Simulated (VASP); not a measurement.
# KRuO3 (Pm-3m) in VASP: single point with r2SCAN

Aim: the single point of KRuO3 with r2SCAN.

All numbers are computed with VASP 6.6.1; they aren't measurements. Logs are shortened: lines on timing, memory, paths and dates and some standing lists are left out, and cuts for length are marked.

### 1 The structure

Symmetry: Pm-3m, No. 221, cubic system. The conventional cell has a = 3.939 Å, b = 3.939 Å, c = 3.939 Å, α = 90.00°, β = 90.00°, γ = 90.00°. Around K (site symmetry m-3m) lie 12 O at 2.79 Å. Around Ru (site symmetry m-3m) lie 6 O at 1.97 Å. O (site symmetry 4/mmm) has 2 Ru at 1.97 Å as nearest neighbours.

The cell comes from a database or a generator and needn't be the stable form of this composition.

### 2 Single point, r2SCAN

POSCAR reads:

```
KRuO3
1.0
    3.9392770000      0.0000000000      0.0000000000
    0.0000000000      3.9392770000      0.0000000000
    0.0000000000      0.0000000000      3.9392770000
K Ru O
1 1 3
Direct
    0.5000000000      0.5000000000      0.5000000000
    0.0000000000      0.0000000000      0.0000000000
    0.0000000000      0.0000000000      0.5000000000
    0.0000000000      0.5000000000      0.0000000000
    0.5000000000      0.0000000000      0.0000000000
```

INCAR.step1 reads:

```
SYSTEM = KRuO3
ALGO = Normal ; EDIFF = 1E-4
ENCUT = 520 ; GGA = PE
ISMEAR = 1 ; LASPH = .True.
LCHARG = .False. ; LREAL = .False.
LWAVE = .True. ; NBANDS = 28
NELM = 60 ; PREC = Accurate
SIGMA = 0.1
```

INCAR.step2 reads:

```
SYSTEM = KRuO3
ALGO = Normal ; EDIFF = 1E-6
ENCUT = 520 ; ISIF = 2
ISMEAR = 1 ; ISTART = 1
LASPH = .True. ; LCHARG = .True.
LELF = .True. ; LMIXTAU = .True.
LREAL = .False. ; LVHAR = .True.
LWAVE = .False. ; METAGGA = R2SCAN
NBANDS = 28 ; NELM = 60
PREC = Accurate ; SIGMA = 0.1
```

KPOINTS reads:

```
k-points
0
Gamma
  6 6 6
  0 0 0
```

Potentials or basis: VASP PAW PBE potentials, release 64 (K_sv, Ru_pv, O).

Run with:

```bash
$ cat potpaw_PBE.64/K_sv/POTCAR potpaw_PBE.64/Ru_pv/POTCAR potpaw_PBE.64/O/POTCAR > POTCAR
$ cp INCAR.step1 INCAR
$ mpirun -np 1 vasp_std > vasp.out
$ cp INCAR.step2 INCAR
$ mpirun -np 1 vasp_std > vasp.out
```

OUTCAR:

```text
SYSTEM = KRuO3
   EDIFF = 1E-6
   ENCUT = 520
   ISIF = 2
   ISMEAR = 1
   ISTART = 1
   LASPH = .True.
   LREAL = .False.
   METAGGA = R2SCAN
   NELM = 60
   PREC = Accurate

 ion  position               nearest neighbor table
   1  0.500  0.500  0.500-   3 2.79   4 2.79   5 2.79   4 2.79   5 2.79   3 2.79   5 2.79   5 2.79
                             3 2.79   4 2.79   4 2.79   3 2.79   2 3.41   2 3.41   2 3.41   2 3.41
   2  0.000  0.000  0.000-   3 1.97   4 1.97   5 1.97   3 1.97   4 1.97   5 1.97   1 3.41   1 3.41
                             1 3.41   1 3.41   1 3.41   1 3.41   1 3.41   1 3.41
   3  0.000  0.000  0.500-   2 1.97   2 1.97   1 2.79   1 2.79   1 2.79   1 2.79
   4  0.000  0.500  0.000-   2 1.97   2 1.97   1 2.79   1 2.79   1 2.79   1 2.79
   5  0.500  0.000  0.000-   2 1.97   2 1.97   1 2.79   1 2.79   1 2.79   1 2.79

  LATTYP: Found a simple cubic cell.
 ALAT       =     3.9392770000

  Lattice vectors:

 A1 = (   3.9392770000,   0.0000000000,   0.0000000000)
 A2 = (   0.0000000000,   3.9392770000,   0.0000000000)
 A3 = (   0.0000000000,   0.0000000000,   3.9392770000)

Analysis of symmetry for initial positions (statically):
=====================================================================
 Subroutine PRICEL returns:
 Original cell was already a primitive cell.

 Routine SETGRP: Setting up the symmetry group for a
 simple cubic supercell.

 Subroutine GETGRP returns: Found 48 space group operations
 (whereof 48 operations were pure point group operations)
 out of a pool of 48 trial point group operations.

The static configuration has the point symmetry O_h .

Analysis of symmetry for dynamics (positions and initial velocities):
=====================================================================
 Subroutine PRICEL returns:
 Original cell was already a primitive cell.

 Routine SETGRP: Setting up the symmetry group for a
 simple cubic supercell.

 Subroutine GETGRP returns: Found 48 space group operations
 (whereof 48 operations were pure point group operations)
 out of a pool of 48 trial point group operations.

The dynamic configuration has the point symmetry O_h .

 Subroutine INISYM returns: Found 48 space group operations
 (whereof 48 operations are pure point group operations),
 and found     1 'primitive' translations

----------------------------------------------------------------------------------------

                                     Primitive cell
[... 94 lines left out ...]
   EDIFFG = 0.1E-04   stopping-criterion for IOM
   NSW    =      0    number of steps for IOM
   IBRION =     -1    ionic relax: 0-MD 1-quasi-New 2-CG
   NFREE  =      0    steps in history (QN), initial steepest desc. (CG)
   ISIF   =      2    stress and relaxation
   ISYM   =      2    0-nonsym 1-usesym 2-fastsym
   POTIM  = 0.5000    time-step for ionic-motion
   TEBEG  =    0.0;   TEEND  =   0.0 temperature during run
   PSTRESS=    0.0 pullay stress
   NELECT =      41.0000    total number of electrons
   NUPDOWN=      -1.0000    fix difference up-down
   EMIN   =  10.00;   EMAX   =-10.00  energy-range for DOS
   EFERMI =   0.00;   METHOD = LEGACY
   ISMEAR =     1;   SIGMA  =   0.10  broadening in eV -4-tet -1-fermi 0-gaus
   EFERMI_NEDOS =   21; number of points for ismear=-14 and -15
   IALGO  =     38    algorithm
   IMIX   =      4    mixing-type and parameters
     AMIX     =   0.40;   BMIX     =  1.00
     AMIX_MAG =   1.60;   BMIX_MAG =  1.00
  volume/ion in A,a.u.               =      12.23        82.50
  Fermi-wavevector in a.u.,A,eV,Ry     =   1.433022  2.708019 27.940281  2.053553
  Thomas-Fermi vector in A             =   2.552586
   LORBIT       =      0    0 simple, 1 ext, 2 COOP (PROOUT), +10 PAW based schemes
   METAGGA = R2SCAN    functional components
   LHFCALC =     F    Hartree Fock is set to
   AEXX    =    0.0000 exact exchange contribution
   IVDW    =     0    specifies the selected vdW correction
   LEPSILON=     F    determine dielectric tensor
   LRPA    =     F    only Hartree local field effects (RPA)
 non-spin polarized calculation
 Methfessel and Paxton  Order N= 1 SIGMA  =   0.10
  energy-cutoff  :      520.00
  volume of cell :       61.13
 maximum number of plane-waves:      1664
 NGX is ok and might be reduce to    30
   NGX = 15   NGY = 15   NGZ = 15

 number of electron      40.9999985 magnetization

 Free energy of the ion-electron system (eV)
  ---------------------------------------------------
  ext. energy  EPLUGINS =         0.00000000
  ---------------------------------------------------
  free energy    TOTEN  =       -55.82833580 eV

  energy without entropy =      -55.82175683  energy(sigma->0) =      -55.82614281

 E-fermi :   3.6757     XC(G=0): -11.7581

 val. band max:        3.6287790474   @ k =   0.3333   0.1667   0.0000
 cond. band min:       3.6803776887   @ k =   0.5000   0.3333   0.1667
 fundamental gap:      0.0515986413
 Fermi energy:         3.6756582041

 k-point     1 :       0.0000    0.0000    0.0000
  band No.  band energies     occupation
      1     -42.3554      2.00000
      2     -42.3554      2.00000
      3     -42.3554      2.00000
      4     -25.6917      2.00000
      5     -16.1604      2.00000
      6     -15.4331      2.00000
[... 609 lines left out ...]
     27      12.5125      0.00000
     28      12.5125      0.00000

------------------------ aborting loop because EDIFF is reached ----------------------------------------

  FORCE on cell =-STRESS in cart. coord.  units (eV):
  Direction    XX          YY          ZZ          XY          YZ          ZX
  --------------------------------------------------------------------------------------
  -------------------------------------------------------------------------------------
  Total       -3.2242994     -3.2242994     -3.2242994     -0.0000000      0.0000000     -0.0000000
  in kB      -84.5077202    -84.5077202    -84.5077202     -0.0000000      0.0000000     -0.0000000
  external PRESSURE =     -84.5077202 kB  Pullay stress =       0.0000000 kB

 VOLUME and BASIS-vectors are now :
 -----------------------------------------------------------------------------
  energy-cutoff  :      520.00
  volume of cell :       61.13
      direct lattice vectors                 reciprocal lattice vectors
     3.939277000  0.000000000  0.000000000     0.253853689  0.000000000  0.000000000
     0.000000000  3.939277000  0.000000000     0.000000000  0.253853689  0.000000000
     0.000000000  0.000000000  3.939277000     0.000000000  0.000000000  0.253853689

 POSITION                                       TOTAL-FORCE (eV/Angst)
 -----------------------------------------------------------------------------------
      1.96964      1.96964      1.96964         0.000000      0.000000      0.000000
      0.00000      0.00000      0.00000         0.000000      0.000000      0.000000
      0.00000      0.00000      1.96964         0.000000      0.000000      0.000000
      0.00000      1.96964      0.00000         0.000000      0.000000      0.000000
      1.96964      0.00000      0.00000         0.000000      0.000000      0.000000
 -----------------------------------------------------------------------------------
    total drift:                                0.000000     -0.000000      0.000000

  FREE ENERGIE OF THE ION-ELECTRON SYSTEM (eV)
  ---------------------------------------------------
  free  energy   TOTEN  =       -55.8283357994 eV

  energy  without entropy=      -55.8217568341  energy(sigma->0) =      -55.82614281
```

OUTCAR.step1:

```text
SYSTEM = KRuO3
   EDIFF = 1E-4
   ENCUT = 520
   GGA = PE
   ISMEAR = 1
[... 849 lines left out ...]
      0.00000      0.00000      0.00000         0.000000      0.000000      0.000000
      0.00000      0.00000      1.96964         0.000000      0.000000      0.000000
      0.00000      1.96964      0.00000         0.000000      0.000000      0.000000
      1.96964      0.00000      0.00000         0.000000      0.000000      0.000000
 -----------------------------------------------------------------------------------
    total drift:                                0.000000     -0.000000      0.000000

  FREE ENERGIE OF THE ION-ELECTRON SYSTEM (eV)
  ---------------------------------------------------
  free  energy   TOTEN  =       -30.9004880022 eV

  energy  without entropy=      -30.8892892384  energy(sigma->0) =      -30.89675508
```

OSZICAR.step1:

```text
N       E                     dE             d eps       ncg     rms          rms(c)
DAV:   1     0.381736428793E+03    0.38174E+03   -0.22854E+04  1120   0.145E+03
DAV:   2    -0.165907860194E+02   -0.39833E+03   -0.38555E+03  1264   0.427E+02
DAV:   3    -0.397205525095E+02   -0.23130E+02   -0.22932E+02  1432   0.997E+01
DAV:   4    -0.404714446208E+02   -0.75089E+00   -0.74898E+00  1776   0.129E+01
DAV:   5    -0.404763226372E+02   -0.48780E-02   -0.48776E-02  1408   0.101E+00    0.362E+01
DAV:   6    -0.339303928464E+02    0.65459E+01   -0.84487E+01  1236   0.544E+01    0.218E+01
DAV:   7    -0.314033571130E+02    0.25270E+01   -0.24039E+01  1204   0.365E+01    0.970E+00
DAV:   8    -0.308955165378E+02    0.50784E+00   -0.15444E+00  1280   0.110E+01    0.217E+00
DAV:   9    -0.309003832065E+02   -0.48667E-02   -0.75880E-02  1384   0.178E+00    0.116E+00
DAV:  10    -0.309008246608E+02   -0.44145E-03   -0.80527E-03  1460   0.725E-01    0.226E-01
DAV:  11    -0.309004419262E+02    0.38273E-03   -0.10696E-03  1264   0.235E-01    0.922E-02
DAV:  12    -0.309004880022E+02   -0.46076E-04   -0.35265E-04  1144   0.103E-01
   1 F= -.30900488E+02 E0= -.30896755E+02  d E =-.111988E-01
```

Run time: 76 s. Hardware: 1 thread of Intel Xeon Platinum 8488C (Sapphire Rapids), shared host; peak memory 0.19 GiB.

What came out:

* Free energy: -55.8283 eV
* Pressure: -8.5 GPa
* Band gap on the k mesh: none (metal or under the smearing width)

Caveat: the PAW data sets were made with another functional, which shifts forces and pressure a little; an odd number of electrons without spin polarisation forces a metal; a magnetic or distorted state may lie lower.
